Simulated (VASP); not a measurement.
# Relaxed cell of SnS2: a test of cutoff and mesh

How far does the relaxed cell of SnS2 depend on cutoff and k mesh? The starting structure is a cell with measured lattice constants from the literature and the atomic positions of a computed structure of the Materials Project. The first relaxation on each setting starts from this cell expanded by 3 % in volume.

Method: Kohn-Sham DFT with plane waves and PAW; PBEsol, in VASP 6.6.1.

**1. Starting point**

Symmetry: P-3m1, No. 164, trigonal system. Conventional cell: a = 3.646 Å, b = 3.646 Å, c = 5.893 Å, α = 90.00°, β = 90.00°, γ = 120.00°. Nearest to Sn lie 6 S at 2.52 Å. Nearest to S lie 3 Sn at 2.52 Å. Farther neighbours and most contacts between anions are not listed.

**2. Reference relaxation**

Contents of INCAR:

```
SYSTEM = SnS2
PREC = Accurate
ENCUT = 450
EDIFF = 1E-06
NELM = 100
ISMEAR = 0
SIGMA = 0.03
LREAL = .FALSE.
ALGO = Normal
GGA = PS
NBANDS = 19
LORBIT = 11
LWAVE = .FALSE.
LCHARG = .FALSE.
KPAR = 4
IBRION = 2
NSW = 50
ISIF = 3
EDIFFG = -0.006
```

Contents of POSCAR:

```
SnS2
1.0
    3.6816973044      0.0000000000      0.0000000000
   -1.8408486522      3.1884433946      0.0000000000
    0.0000000000      0.0000000000      5.9517542901
Sn S
1 2
Direct
    0.0000000000      0.0000000000      0.0000000000
    0.6666666667      0.3333333333      0.7653465300
    0.3333333333      0.6666666667      0.2346534700
```

Contents of KPOINTS:

```
Automatic mesh
0
Gamma
8 8 4
0 0 0
```

Potentials, in the order of the species: Sn_d and S (PBE family, release 64).

Started as:

```console
$ mpirun -np 4 vasp_std
```

The program printed:

```text
[banner, memory and clock lines left out]
running    4 mpi-ranks, on    1 nodes
 distrk:  each k-point on    1 cores,    4 groups
 distr:  one band on    1 cores,    1 groups

 POSCAR found type information on POSCAR SnS
 POSCAR found :  2 types and       3 ions
|                                                                             |
|               ----> ADVICE to this user running VASP <----                  |
|                                                                             |
|     You enforced a specific xc type in the INCAR file but a different       |
|     [... a line on the potential file left out ...]
|     I HOPE YOU KNOW WHAT YOU ARE DOING!                                     |
|                                                                             |

 LDA part: xc-table for (Slater+PW92), standard interpolation
 POSCAR, INCAR and KPOINTS ok, starting setup
 FFT: planning ... GRIDC
 FFT: planning ... GRID_SOFT
 FFT: planning ... GRID
 WAVECAR not read
 entering main loop
       N       E                     dE             d eps       ncg     rms          rms(c)
DAV:   1     0.193409486885E+03    0.19341E+03   -0.11683E+04  1372   0.145E+03
DAV:   2     0.702547896404E+01   -0.18638E+03   -0.17953E+03  1457   0.369E+02
DAV:   3    -0.139696776612E+02   -0.20995E+02   -0.20679E+02  1599   0.115E+02
DAV:   4    -0.146963419944E+02   -0.72666E+00   -0.72526E+00  1668   0.228E+01
DAV:   5    -0.147162673522E+02   -0.19925E-01   -0.19924E-01  1903   0.374E+00    0.881E+00
DAV:   6    -0.142606703944E+02    0.45560E+00   -0.85612E-01  2027   0.112E+01    0.609E+00
DAV:   7    -0.142203757966E+02    0.40295E-01   -0.30157E-01  1772   0.406E+00    0.158E+00
DAV:   8    -0.142162611941E+02    0.41146E-02   -0.33816E-02  1882   0.197E+00    0.619E-01
DAV:   9    -0.142163415918E+02   -0.80398E-04   -0.23083E-03  1577   0.380E-01    0.154E-01
DAV:  10    -0.142163444725E+02   -0.28808E-05   -0.27817E-04  1778   0.135E-01    0.693E-02
DAV:  11    -0.142163735576E+02   -0.29085E-04   -0.43554E-05  1486   0.442E-02    0.116E-02
DAV:  12    -0.142163758489E+02   -0.22912E-05   -0.25578E-06  1687   0.116E-02    0.111E-02
DAV:  13    -0.142163772398E+02   -0.13910E-05   -0.22991E-06  1243   0.109E-02    0.281E-03
DAV:  14    -0.142163772429E+02   -0.31214E-08   -0.13183E-07   939   0.269E-03
   1 F= -.14216377E+02 E0= -.14216377E+02  d E =-.142164E+02
[... from here on, the cycles between the ionic steps are left out ...]
   2 F= -.14242850E+02 E0= -.14242850E+02  d E =-.264727E-01
   3 F= -.14254890E+02 E0= -.14254890E+02  d E =-.385129E-01
   4 F= -.14267030E+02 E0= -.14267030E+02  d E =-.121398E-01
   5 F= -.14267806E+02 E0= -.14267806E+02  d E =-.129159E-01
   6 F= -.14267806E+02 E0= -.14267806E+02  d E =-.129156E-01
   7 F= -.14267870E+02 E0= -.14267870E+02  d E =-.640458E-04
   8 F= -.14267899E+02 E0= -.14267899E+02  d E =-.931299E-04
   9 F= -.14267899E+02 E0= -.14267899E+02  d E =-.933655E-04
  10 F= -.14267899E+02 E0= -.14267899E+02  d E =-.932135E-04
  11 F= -.14267925E+02 E0= -.14267925E+02  d E =-.257948E-04
  12 F= -.14267988E+02 E0= -.14267988E+02  d E =-.889139E-04
  13 F= -.14268063E+02 E0= -.14268063E+02  d E =-.164121E-03
  14 F= -.14268088E+02 E0= -.14268088E+02  d E =-.252460E-04
  15 F= -.14268138E+02 E0= -.14268138E+02  d E =-.754077E-04
  16 F= -.14268126E+02 E0= -.14268126E+02  d E =-.632955E-04
  17 F= -.14268152E+02 E0= -.14268152E+02  d E =-.888078E-04
  18 F= -.14268172E+02 E0= -.14268172E+02  d E =-.197956E-04
  19 F= -.14268218E+02 E0= -.14268218E+02  d E =-.659539E-04
  20 F= -.14268266E+02 E0= -.14268266E+02  d E =-.114097E-03
  21 F= -.14268244E+02 E0= -.14268244E+02  d E =-.920811E-04
  22 F= -.14268267E+02 E0= -.14268267E+02  d E =-.230223E-04
  23 F= -.14268271E+02 E0= -.14268271E+02  d E =-.274498E-04
  24 F= -.14268295E+02 E0= -.14268295E+02  d E =-.509672E-04
 curvature:  -0.46 expect dE=-0.184E-04 dE for cont linesearch -0.545E-05
 ZBRENT: bracketing found
 ZBRENT: interpolating
 opt :   0.5657  next Energy=   -14.268272 (dE=-0.281E-04)
 bond charge predicted
       N       E                     dE             d eps       ncg     rms          rms(c)
DAV:   1    -0.142683211918E+02   -0.26684E-04   -0.57741E-04  1703   0.359E-01    0.293E-02
DAV:   2    -0.142683033997E+02    0.17792E-04   -0.44992E-05  1752   0.102E-01    0.136E-02
DAV:   3    -0.142682977752E+02    0.56245E-05   -0.15971E-05  1754   0.597E-02    0.316E-03
DAV:   4    -0.142682973240E+02    0.45113E-06   -0.99183E-07   698   0.932E-03
  25 F= -.14268297E+02 E0= -.14268297E+02  d E =-.534023E-04
 curvature:  -0.05 expect dE=-0.327E-06 dE for cont linesearch -0.434E-07
 trial: gam=-0.01010 g(F)=  0.261E-07 g(S)=  0.639E-05 ort = 0.931E-05 (trialstep = 0.390E+00)
 search vector abs. value=  0.624E-05
 reached required accuracy - stopping structural energy minimisation
```

Run time: 82 s. Hardware: 4 MPI ranks of AMD EPYC 9R45, shared host; peak memory 0.79 GiB.

Lines that name or quote the potential files are left out of all logs, and their timing lines are given in words.

OUTCAR, selected parts (step 2):

```text
ion  position               nearest neighbor table
   1  0.000  0.000  0.000-   2 2.54   3 2.54   3 2.54   2 2.54   2 2.54   3 2.54
   2  0.667  0.333  0.765-   1 2.54   1 2.54   1 2.54
   3  0.333  0.667  0.235-   1 2.54   1 2.54   1 2.54

  LATTYP: Found a hexagonal cell.
 ALAT       =     3.6816973044
 C/A-ratio  =     1.6165789303

 Subroutine GETGRP returns: Found 12 space group operations
 (whereof 12 operations were pure point group operations)

The static configuration has the point symmetry D_3d.

 Found     35 irreducible k-points:

   k-points           NKPTS =     35   k-points in BZ     NKDIM =     35   number of bands    NBANDS=     19

   dimension x,y,z NGX =    28 NGY =   28 NGZ =   42
   dimension x,y,z NGXF=    56 NGYF=   56 NGZF=   84

   ENCUT  =  450.0 eV  33.07 Ry    5.75 a.u.   6.37  6.37 10.29*2*pi/ulx,y,z

   NELECT =      26.0000    total number of electrons

 k-points in reciprocal lattice and weights: Automatic mesh
   0.00000000  0.00000000  0.00000000       0.004
   0.12500000  0.00000000  0.00000000       0.023
   0.25000000  0.00000000  0.00000000       0.023
   0.37500000  0.00000000  0.00000000       0.023
   0.50000000  0.00000000  0.00000000       0.012
   0.12500000  0.12500000  0.00000000       0.023
   0.25000000  0.12500000  0.00000000       0.047
   0.37500000  0.12500000  0.00000000       0.047
   0.25000000  0.25000000  0.00000000       0.023
[...]
0.25000000  0.25000000  0.50000000       0.023
   0.37500000  0.25000000  0.50000000       0.023

 average (electrostatic) potential at core
       1-101.9221       2 -86.1890       3 -86.1890

 E-fermi :   4.3732

 k-point     1 :       0.0000    0.0000    0.0000
  band No.  band energies     occupation
    ...
      9       3.6451      2.00000
     10       3.6451      2.00000
     11       3.9617      2.00000
     12       3.9617      2.00000
     13       4.1099      2.00000
     14       6.1474      0.00000
     15       7.8313      0.00000
     16       9.6171      0.00000
     17       9.6171      0.00000
     18      12.8809      0.00000
    ...

 k-point     2 :       0.1250    0.0000    0.0000
  band No.  band energies     occupation
    ...
      9       2.3692      2.00000
     10       3.1414      2.00000
     11       3.3001      2.00000
     12       4.1134      2.00000
     13       4.1365      2.00000
     14       6.9250      0.00000
     15       8.5265      0.00000
     16       9.3809      0.00000
     17       9.9443      0.00000
     18      12.5368      0.00000
    ...

 k-point     3 :       0.2500    0.0000    0.0000
  band No.  band energies     occupation
    ...
      9       0.8468      2.00000
     10       2.1247      2.00000
     11       2.4508      2.00000
     12       4.0026      2.00000
     13       4.1196      2.00000
     14       6.7895      0.00000
     15       8.8524      0.00000
     16      10.4173      0.00000
     17      10.4746      0.00000
     18      11.4035      0.00000
    ...

  Total        0.0095417      0.0095417     -0.0146768      0.0000000      0.0000000      0.0000000
  in kB        0.2183851      0.2183851     -0.3359138      0.0000000      0.0000000      0.0000000
  external PRESSURE =       0.0336188 kB  Pullay stress =       0.0000000 kB

  energy-cutoff  :      450.00
  volume of cell :       70.00
      direct lattice vectors                 reciprocal lattice vectors
     3.649086389 -0.000000000  0.000000000     0.274041196  0.158217759  0.000000000
    -1.824543194  3.160201513 -0.000000000     0.000000000  0.316435517  0.000000000
    -0.000000000 -0.000000000  6.070350032    -0.000000000  0.000000000  0.164735146

 POSITION                                       TOTAL-FORCE (eV/Angst)
 -----------------------------------------------------------------------------------
      0.00000      0.00000      0.00000        -0.000000      0.000000      0.000000
      1.82454      1.05340      4.59575         0.000000      0.000000     -0.000520
     -0.00000      2.10680      1.47460        -0.000000     -0.000000      0.000520
 -----------------------------------------------------------------------------------
    total drift:                               -0.000000     -0.000000     -0.000000

  FREE ENERGIE OF THE ION-ELECTRON SYSTEM (eV)
  ---------------------------------------------------
  free  energy   TOTEN  =       -14.2682973240 eV

  energy  without entropy=      -14.2682973240  energy(sigma->0) =      -14.26829732

 reached required accuracy - stopping structural energy minimisation

 total charge
# of ion       s       p       d       tot
------------------------------------------
    1        1.021   1.057  10.149  12.227
    2        1.360   2.314   0.000   3.674
    3        1.360   2.314   0.000   3.674
--------------------------------------------------
tot          3.741   5.685  10.149  19.575

[... 3 further parts left out ...]
```

CONTCAR:

```
SnS2
   1.00000000000000
     3.6490863886994815   -0.0000000000000001    0.0000000000000000
    -1.8245431943497408    3.1602015131641648   -0.0000000000000000
    -0.0000000000000000   -0.0000000000000000    6.0703500315449777
  Sn              S
     1     2
Direct
     0.0000000000000000    0.0000000000000000    0.0000000000000000
     0.6666666667000030    0.3333333332999970    0.7570811227979989
     0.3333333332999970    0.6666666667000030    0.2429188772020009
```

Logs of long relaxations may skip ionic steps without a mark.

The PAW data sets were made with PBE, which is usual practice but a small mismatch for other functionals. The run keeps the 12 symmetry operations of its start, so it cannot find a distortion of lower symmetry.

The reference relaxation ends at 23.334 Å³ an atom. Pressures at 0.985 and 1.015 times this volume, from two more relaxations that aren't shown, give a bulk modulus of 9.5 GPa.

**3. Relaxation with a cutoff of 260 eV**

Against step 2 the input has ENCUT = 260. This run starts from the cell of an earlier relaxation, which isn't shown; the restart sets up the plane waves anew.

Changes to INCAR since step 2:

```diff
@@ -2,3 +2,3 @@
 PREC = Accurate
-ENCUT = 450
+ENCUT = 260
 EDIFF = 1E-06
```

Contents of POSCAR:

```
SnS2
1.0
    3.6434446441      0.0000000000      0.0000000000
   -1.8217223221      3.1553156190      0.0000000000
    0.0000000000      0.0000000000      5.8320583903
Sn S
1 2
Direct
    0.0000000000      0.0000000000      0.0000000000
    0.6666666667      0.3333333333      0.7471739405
    0.3333333333      0.6666666667      0.2528260595
```

KPOINTS is that of step 2.

Started as:

```console
$ mpirun -np 4 vasp_std
```

The program printed:

```text
[banner, memory and clock lines left out]
running    4 mpi-ranks, on    1 nodes
[...]
[... a notice as in an earlier step ...]

 LDA part: xc-table for (Slater+PW92), standard interpolation
 POSCAR, INCAR and KPOINTS ok, starting setup
[...]
entering main loop
       N       E                     dE             d eps       ncg     rms          rms(c)
DAV:   1     0.150464777453E+03    0.15046E+03   -0.87543E+03  1371   0.104E+03
DAV:   2    -0.813254569991E+00   -0.15128E+03   -0.14616E+03  1515   0.277E+02
DAV:   3    -0.143472726255E+02   -0.13534E+02   -0.13344E+02  1592   0.887E+01
DAV:   4    -0.146881039866E+02   -0.34083E+00   -0.34038E+00  1691   0.154E+01
[...]
DAV:  11    -0.142430772492E+02   -0.20433E-04   -0.35090E-05  1462   0.346E-02    0.164E-02
DAV:  12    -0.142430783894E+02   -0.11402E-05   -0.17330E-06  1382   0.890E-03    0.129E-02
DAV:  13    -0.142430792759E+02   -0.88656E-06   -0.15633E-06  1184   0.880E-03
   1 F= -.14243079E+02 E0= -.14243079E+02  d E =-.142431E+02
[... from here on, the cycles between the ionic steps are left out ...]
   2 F= -.14243094E+02 E0= -.14243094E+02  d E =-.143879E-04
   3 F= -.14243132E+02 E0= -.14243132E+02  d E =-.524563E-04
   4 F= -.14243150E+02 E0= -.14243150E+02  d E =-.186284E-04
   5 F= -.14243190E+02 E0= -.14243190E+02  d E =-.579425E-04
   6 F= -.14243188E+02 E0= -.14243188E+02  d E =-.560947E-04
   7 F= -.14243202E+02 E0= -.14243202E+02  d E =-.704562E-04
   8 F= -.14243220E+02 E0= -.14243220E+02  d E =-.178410E-04
   9 F= -.14243234E+02 E0= -.14243234E+02  d E =-.313259E-04
  10 F= -.14243234E+02 E0= -.14243234E+02  d E =-.322922E-04
[...]
reached required accuracy - stopping structural energy minimisation
```

Wall time 13 s (4 MPI ranks); peak memory 0.49 GiB; 49 s of CPU time.

OUTCAR, selected parts (step 3):

```text
  Total        0.0094659      0.0094659      0.0027350     -0.0000000      0.0000000      0.0000000
  in kB        0.2273016      0.2273016      0.0656736     -0.0000000      0.0000000      0.0000000
  external PRESSURE =       0.1734256 kB  Pullay stress =       0.0000000 kB

 POSITION                                       TOTAL-FORCE (eV/Angst)
 -----------------------------------------------------------------------------------
      0.00000     -0.00000      5.80981         0.000000     -0.000000      0.000000
      1.82079      1.05123      4.33558        -0.000000      0.000000     -0.003832
     -0.00000      2.10247      1.47423         0.000000     -0.000000      0.003832
 -----------------------------------------------------------------------------------
    total drift:                                0.000000      0.000000      0.000000

  FREE ENERGIE OF THE ION-ELECTRON SYSTEM (eV)
  ---------------------------------------------------
  free  energy   TOTEN  =       -14.2432344806 eV

  energy  without entropy=      -14.2432344806  energy(sigma->0) =      -14.24323448

[... 2 parts as in an earlier step ...]

[... 2 further parts left out ...]
[key lines of the parts left out:]
E-fermi :   5.1095
```

With a cutoff of 260 eV the cell ends at 22.241 Å³ an atom, -4.69 % from the reference, a by -0.2 % and c by -4.3 %; the bulk modulus is 23.6 GPa against 9.5 GPa.

**4. Relaxation with a 4×4×2 mesh**

Against step 2 the input has a 4×4×2 mesh. This run starts from the cell of an earlier relaxation, which isn't shown; the restart sets up the plane waves anew.

Changes to INCAR since step 3:

```diff
@@ -2,3 +2,3 @@
 PREC = Accurate
-ENCUT = 260
+ENCUT = 450
 EDIFF = 1E-06
```

Contents of POSCAR:

```
SnS2
1.0
    3.6726985447      0.0000000000      0.0000000000
   -1.8363492723      3.1806502401      0.0000000000
    0.0000000000      0.0000000000      5.8817381657
Sn S
1 2
Direct
    0.0000000000      0.0000000000      0.0000000000
    0.6666666667      0.3333333333      0.7514159798
    0.3333333333      0.6666666667      0.2485840202
```

Contents of KPOINTS:

```
Automatic mesh
0
Gamma
4 4 2
0 0 0
```

Started as:

```console
$ mpirun -np 4 vasp_std
```

The program printed:

```text
[... set-up lines as in an earlier step ...]
 entering main loop
       N       E                     dE             d eps       ncg     rms          rms(c)
DAV:   1     0.194828604692E+03    0.19483E+03   -0.11643E+04   304   0.149E+03
DAV:   2     0.726717855459E+01   -0.18756E+03   -0.18131E+03   312   0.372E+02
DAV:   3    -0.138886326303E+02   -0.21156E+02   -0.20842E+02   384   0.113E+02
DAV:   4    -0.146537552272E+02   -0.76512E+00   -0.76362E+00   367   0.230E+01
[...]
DAV:  12    -0.141971702840E+02   -0.14305E-05   -0.21912E-06   351   0.114E-02    0.117E-02
DAV:  13    -0.141971715490E+02   -0.12650E-05   -0.20439E-06   281   0.107E-02    0.324E-03
DAV:  14    -0.141971715408E+02    0.82173E-08   -0.11512E-07   206   0.267E-03
   1 F= -.14197172E+02 E0= -.14197172E+02  d E =-.141972E+02
[...]
reached required accuracy - stopping structural energy minimisation
```

Elapsed: 3.4 s, on 4 MPI ranks; peak memory 0.61 GiB; 11 s of CPU time.

OUTCAR, selected parts (step 4):

```text
  Total        0.0003205      0.0003205     -0.0013748      0.0000000      0.0000000      0.0000000
  in kB        0.0074725      0.0074725     -0.0320590      0.0000000      0.0000000      0.0000000
  external PRESSURE =      -0.0057046 kB  Pullay stress =       0.0000000 kB

 POSITION                                       TOTAL-FORCE (eV/Angst)
 -----------------------------------------------------------------------------------
      0.00000      0.00000      0.00000        -0.000000      0.000000      0.000000
      1.83635      1.06022      4.41963        -0.000000      0.000000      0.001451
     -0.00000      2.12043      1.46211         0.000000     -0.000000     -0.001451
 -----------------------------------------------------------------------------------
    total drift:                               -0.000000      0.000000     -0.000000

  FREE ENERGIE OF THE ION-ELECTRON SYSTEM (eV)
  ---------------------------------------------------
  free  energy   TOTEN  =       -14.1971715408 eV

  energy  without entropy=      -14.1971715408  energy(sigma->0) =      -14.19717154

[... 1 part as in an earlier step ...]

[... 3 further parts left out ...]
[key lines of the parts left out:]
E-fermi :   4.7610
```

With a 4×4×2 mesh the cell ends at 22.903 Å³ an atom, -1.85 % from the reference, a by +0.6 % and c by -3.1 %; the bulk modulus is 19.5 GPa against 9.5 GPa.

[end of part 1 of 2]

[Lines on the potential files, build, host, timing and source positions are cut from VASP's logs without a mark.]

[Logs are printed without paths, hosts, clocks, repeated set-up lines and the standing remarks that a program may print on its own settings, such as how far it seeks lower states.]

[Hosts, paths, dates, database ids (printed as entryN), source tags and the programs' standing remarks are cut or masked in the printed files.]
